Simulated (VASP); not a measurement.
# LiCd (Fd-3m) in VASP: relaxation of cell and atoms with r2SCAN

Aim: the relaxation of cell and atoms of LiCd with r2SCAN.

All numbers are computed with VASP 6.6.1; they aren't measurements. Logs are shortened: lines on timing, memory, paths and dates and some standing lists are left out, and cuts for length are marked.

## (1) The cell of the first run

The structure is cubic, space group Fd-3m (No. 227). The conventional cell has a = 6.665 Å, b = 6.665 Å, c = 6.665 Å, α = 90.00°, β = 90.00°, γ = 90.00°. Li (site symmetry -43m) has 4 Li at 2.89 Å and 10 Cd at 2.89 to 3.33 Å within 3.8 Å. Cd (site symmetry -43m) has 10 Li at 2.89 to 3.33 Å and 4 Cd at 2.89 Å within 3.8 Å.

## (2) Relaxation of cell and atoms, r2SCAN

File POSCAR:

```
LiCd
1.0
    0.0000000000      3.3324200000      3.3324200000
    3.3324200000      0.0000000000      3.3324200000
    3.3324200000      3.3324200000      0.0000000000
Li Cd
2 2
Direct
    0.2500000000      0.2500000000      0.2500000000
    0.0000000000      0.0000000000      0.0000000000
    0.7500000000      0.7500000000      0.7500000000
    0.5000000000      0.5000000000      0.5000000000
```

File INCAR.step1:

```
SYSTEM = LiCd
PREC = Accurate
ENCUT = 600
ISMEAR = 0
SIGMA = 0.1
LREAL = .False.
LASPH = .True.
NELM = 100
GGA = PE
ALGO = Normal
EDIFF = 1E-4
LWAVE = .True.
LCHARG = .False.
```

File INCAR.step2:

```
SYSTEM = LiCd
PREC = Accurate
ENCUT = 600
EDIFF = 1E-7
ISMEAR = 0
SIGMA = 0.1
LREAL = .False.
LASPH = .True.
NELM = 100
ALGO = Normal
ISIF = 3
LWAVE = .False.
LCHARG = .False.
METAGGA = R2SCAN
LMIXTAU = .True.
IBRION = 2
NSW = 70
EDIFFG = -0.02
ISTART = 1
```

File KPOINTS:

```
Automatic mesh
0
Gamma
  12 12 12
  0 0 0
```

Potentials or basis: VASP PAW PBE potentials, release 64 (Li_sv, Cd).

The run is started by

```sh
> cat potpaw_PBE.64/Li_sv/POTCAR potpaw_PBE.64/Cd/POTCAR > POTCAR
> cp INCAR.step1 INCAR
> mpirun -np 1 vasp_std > vasp.out
> cp INCAR.step2 INCAR
> mpirun -np 1 vasp_std > vasp.out
```

OUTCAR:

```text
SYSTEM = LiCd
   PREC = Accurate
   ENCUT = 600
   EDIFF = 1E-7
   ISMEAR = 0
   LREAL = .False.
   LASPH = .True.
   NELM = 100
   ISIF = 3
   METAGGA = R2SCAN
   IBRION = 2
   NSW = 70
   EDIFFG = -0.02
   ISTART = 1

 ion  position               nearest neighbor table
   1  0.250  0.250  0.250-   4 2.89   4 2.89   4 2.89   4 2.89
   2  0.000  0.000  0.000-   3 2.89   3 2.89   3 2.89   3 2.89
   3  0.750  0.750  0.750-   4 2.89   4 2.89   4 2.89   2 2.89   4 2.89   2 2.89   2 2.89   2 2.89

   4  0.500  0.500  0.500-   1 2.89   1 2.89   1 2.89   1 2.89   3 2.89   3 2.89   3 2.89   3 2.89

  LATTYP: Found a face centered cubic cell.
 ALAT       =     6.6648400000

  Lattice vectors:

 A1 = (   0.0000000000,   3.3324200000,   3.3324200000)
 A2 = (   3.3324200000,   0.0000000000,   3.3324200000)
 A3 = (   3.3324200000,   3.3324200000,   0.0000000000)

Analysis of symmetry for initial positions (statically):
=====================================================================
 Subroutine PRICEL returns:
 Original cell was already a primitive cell.

 Routine SETGRP: Setting up the symmetry group for a
 face centered cubic supercell.

 Subroutine GETGRP returns: Found 48 space group operations
 (whereof 24 operations were pure point group operations)
 out of a pool of 48 trial point group operations.

The static configuration has the point symmetry T_d .
 The point group associated with its full space group is O_h .

Analysis of symmetry for dynamics (positions and initial velocities):
=====================================================================
 Subroutine PRICEL returns:
 Original cell was already a primitive cell.

 Routine SETGRP: Setting up the symmetry group for a
 face centered cubic supercell.

 Subroutine GETGRP returns: Found 48 space group operations
 (whereof 24 operations were pure point group operations)
 out of a pool of 48 trial point group operations.

The dynamic configuration has the point symmetry T_d .
 The point group associated with its full space group is O_h .

 Subroutine INISYM returns: Found 48 space group operations
 (whereof 24 operations are pure point group operations),
 and found     1 'primitive' translations

----------------------------------------------------------------------------------------

                                     Primitive cell

  volume of cell :      74.0132

  direct lattice vectors                    reciprocal lattice vectors
[... 95 lines left out ...]
   IBRION =      2    ionic relax: 0-MD 1-quasi-New 2-CG
   NFREE  =      1    steps in history (QN), initial steepest desc. (CG)
   ISIF   =      3    stress and relaxation
   ISYM   =      2    0-nonsym 1-usesym 2-fastsym
   POTIM  = 0.5000    time-step for ionic-motion
   TEBEG  =    0.0;   TEEND  =   0.0 temperature during run
   PSTRESS=    0.0 pullay stress
   NELECT =      30.0000    total number of electrons
   NUPDOWN=      -1.0000    fix difference up-down
   EMIN   =  10.00;   EMAX   =-10.00  energy-range for DOS
   EFERMI =   0.00;   METHOD = LEGACY
   ISMEAR =     0;   SIGMA  =   0.10  broadening in eV -4-tet -1-fermi 0-gaus
   EFERMI_NEDOS =   21; number of points for ismear=-14 and -15
   IALGO  =     38    algorithm
   IMIX   =      4    mixing-type and parameters
     AMIX     =   0.40;   BMIX     =  1.00
     AMIX_MAG =   1.60;   BMIX_MAG =  1.00
  volume/ion in A,a.u.               =      18.50       124.87
  Fermi-wavevector in a.u.,A,eV,Ry     =   1.211562  2.289520 19.971742  1.467882
  Thomas-Fermi vector in A             =   2.347073
   LORBIT       =      0    0 simple, 1 ext, 2 COOP (PROOUT), +10 PAW based schemes
   METAGGA = R2SCAN    functional components
   LHFCALC =     F    Hartree Fock is set to
   AEXX    =    0.0000 exact exchange contribution
   IVDW    =     0    specifies the selected vdW correction
   LEPSILON=     F    determine dielectric tensor
   LRPA    =     F    only Hartree local field effects (RPA)
 conjugate gradient relaxation of ions
 non-spin polarized calculation
 Gauss-broadening in eV      SIGMA  =   0.10
  energy-cutoff  :      600.00
  volume of cell :       74.01
 maximum number of plane-waves:      2497
 NGX is ok and might be reduce to    40
   NGX = 19   NGY = 19   NGZ = 19

 number of electron      29.9999998 magnetization

 Free energy of the ion-electron system (eV)
  ---------------------------------------------------
  ext. energy  EPLUGINS =         0.00000000
  ---------------------------------------------------
  free energy    TOTEN  =       -46.07353537 eV

  energy without entropy =      -46.06525857  energy(sigma->0) =      -46.06939697

 E-fermi :   2.0918     XC(G=0): -10.3499

 val. band max:        2.0864131750   @ k =  -0.1667   0.0833   0.0000
 cond. band min:       2.1109361796   @ k =  -0.3333   0.3333   0.0000
 fundamental gap:      0.0245230047
 Fermi energy:         2.0918337095

 k-point     1 :       0.0000    0.0000    0.0000
  band No.  band energies     occupation
      1     -46.0542      2.00000
      2     -46.0311      2.00000
      3      -7.3615      2.00000
      4      -7.3615      2.00000
      5      -7.3615      2.00000
      6      -7.3354      2.00000
[... 505 lines left out ...]
      6      -7.1641      2.00000
[... 11 lines left out ...]
     18       6.6340      0.00000
     19       7.6917      0.00000

 [... further k-points ...]

------------------------ aborting loop because EDIFF is reached ----------------------------------------

  FORCE on cell =-STRESS in cart. coord.  units (eV):
  Direction    XX          YY          ZZ          XY          YZ          ZX
  --------------------------------------------------------------------------------------
  -------------------------------------------------------------------------------------
  Total       -0.0109963     -0.0109963     -0.0109963     -0.0000000     -0.0000000     -0.0000000
  in kB       -0.2380396     -0.2380396     -0.2380396     -0.0000000     -0.0000000     -0.0000000
  external PRESSURE =      -0.2380396 kB  Pullay stress =       0.0000000 kB

 VOLUME and BASIS-vectors are now :
 -----------------------------------------------------------------------------
  energy-cutoff  :      600.00
  volume of cell :       74.01
      direct lattice vectors                 reciprocal lattice vectors
     0.000000000  3.332420000  3.332420000    -0.150041111  0.150041111  0.150041111
     3.332420000  0.000000000  3.332420000     0.150041111 -0.150041111  0.150041111
     3.332420000  3.332420000  0.000000000     0.150041111  0.150041111 -0.150041111

 POSITION                                       TOTAL-FORCE (eV/Angst)
 -----------------------------------------------------------------------------------
      1.66621      1.66621      1.66621        -0.000000      0.000000     -0.000000
      0.00000      0.00000      0.00000         0.000000     -0.000000     -0.000000
      4.99863      4.99863      4.99863         0.000000      0.000000      0.000000
      3.33242      3.33242      3.33242        -0.000000     -0.000000     -0.000000
 -----------------------------------------------------------------------------------
    total drift:                               -0.000000     -0.000000      0.000000

  FREE ENERGIE OF THE ION-ELECTRON SYSTEM (eV)
  ---------------------------------------------------
  free  energy   TOTEN  =       -46.0735353686 eV

  energy  without entropy=      -46.0652585740  energy(sigma->0) =      -46.06939697

 reached required accuracy - stopping structural energy minimisation
```

OUTCAR.step1:

```text
SYSTEM = LiCd
   PREC = Accurate
   ENCUT = 600
   ISMEAR = 0
   LREAL = .False.
   LASPH = .True.
   NELM = 100
[... 759 lines left out ...]
      0.00000      0.00000      0.00000        -0.000000     -0.000000      0.000000
      4.99863      4.99863      4.99863        -0.000000      0.000000      0.000000
      3.33242      3.33242      3.33242         0.000000      0.000000     -0.000000
 -----------------------------------------------------------------------------------
    total drift:                               -0.000000     -0.000000      0.000000

  FREE ENERGIE OF THE ION-ELECTRON SYSTEM (eV)
  ---------------------------------------------------
  free  energy   TOTEN  =        -6.3424717987 eV

  energy  without entropy=       -6.3337045287  energy(sigma->0) =       -6.33808816
```

Wall time 4.9 min (1 thread of Intel Xeon 6975P-C (Granite Rapids), shared host); peak memory 0.32 GiB.

What came out:

* Free energy: -46.0735 eV
* Pressure after relaxing: 0.0 GPa
* Band gap on the k mesh: zero (bands 15 and 16 overlap by 5.04 eV)

Final structure:
```
Li Cd
1.0
     0.00000    3.33242    3.33242
     3.33242    0.00000    3.33242
     3.33242    3.33242    0.00000
Li Cd
2 2
Direct
  0.25000 0.25000 0.25000
  0.00000 0.00000 0.00000
  0.75000 0.75000 0.75000
  0.50000 0.50000 0.50000
```

Levels at points of the mesh, in eV from the Fermi level:
```csv
k point,band 13,band 14,band 15,band 16,band 17,band 18
"(0.00, 0.00, 0.00)",-7.52,3.48,3.48,3.48,3.52,3.52
"(0.50, 0.00, 0.00)",-5.40,-3.76,1.68,1.68,3.15,3.15
"(0.50, 0.50, 0.00)",-4.00,-4.00,-1.00,-1.00,2.67,2.67
```

Caveat: the cutoff is under 1.25 times the usual one of these potentials, so pressure, stress and relaxed cells hold a basis-set (Pulay) error; the relaxation stopped at its first step, so nothing moved; the PAW data sets were made with another functional, which shifts forces and pressure a little.

The gap in the log of VASP goes by the Fermi energy; the results here count the filled bands.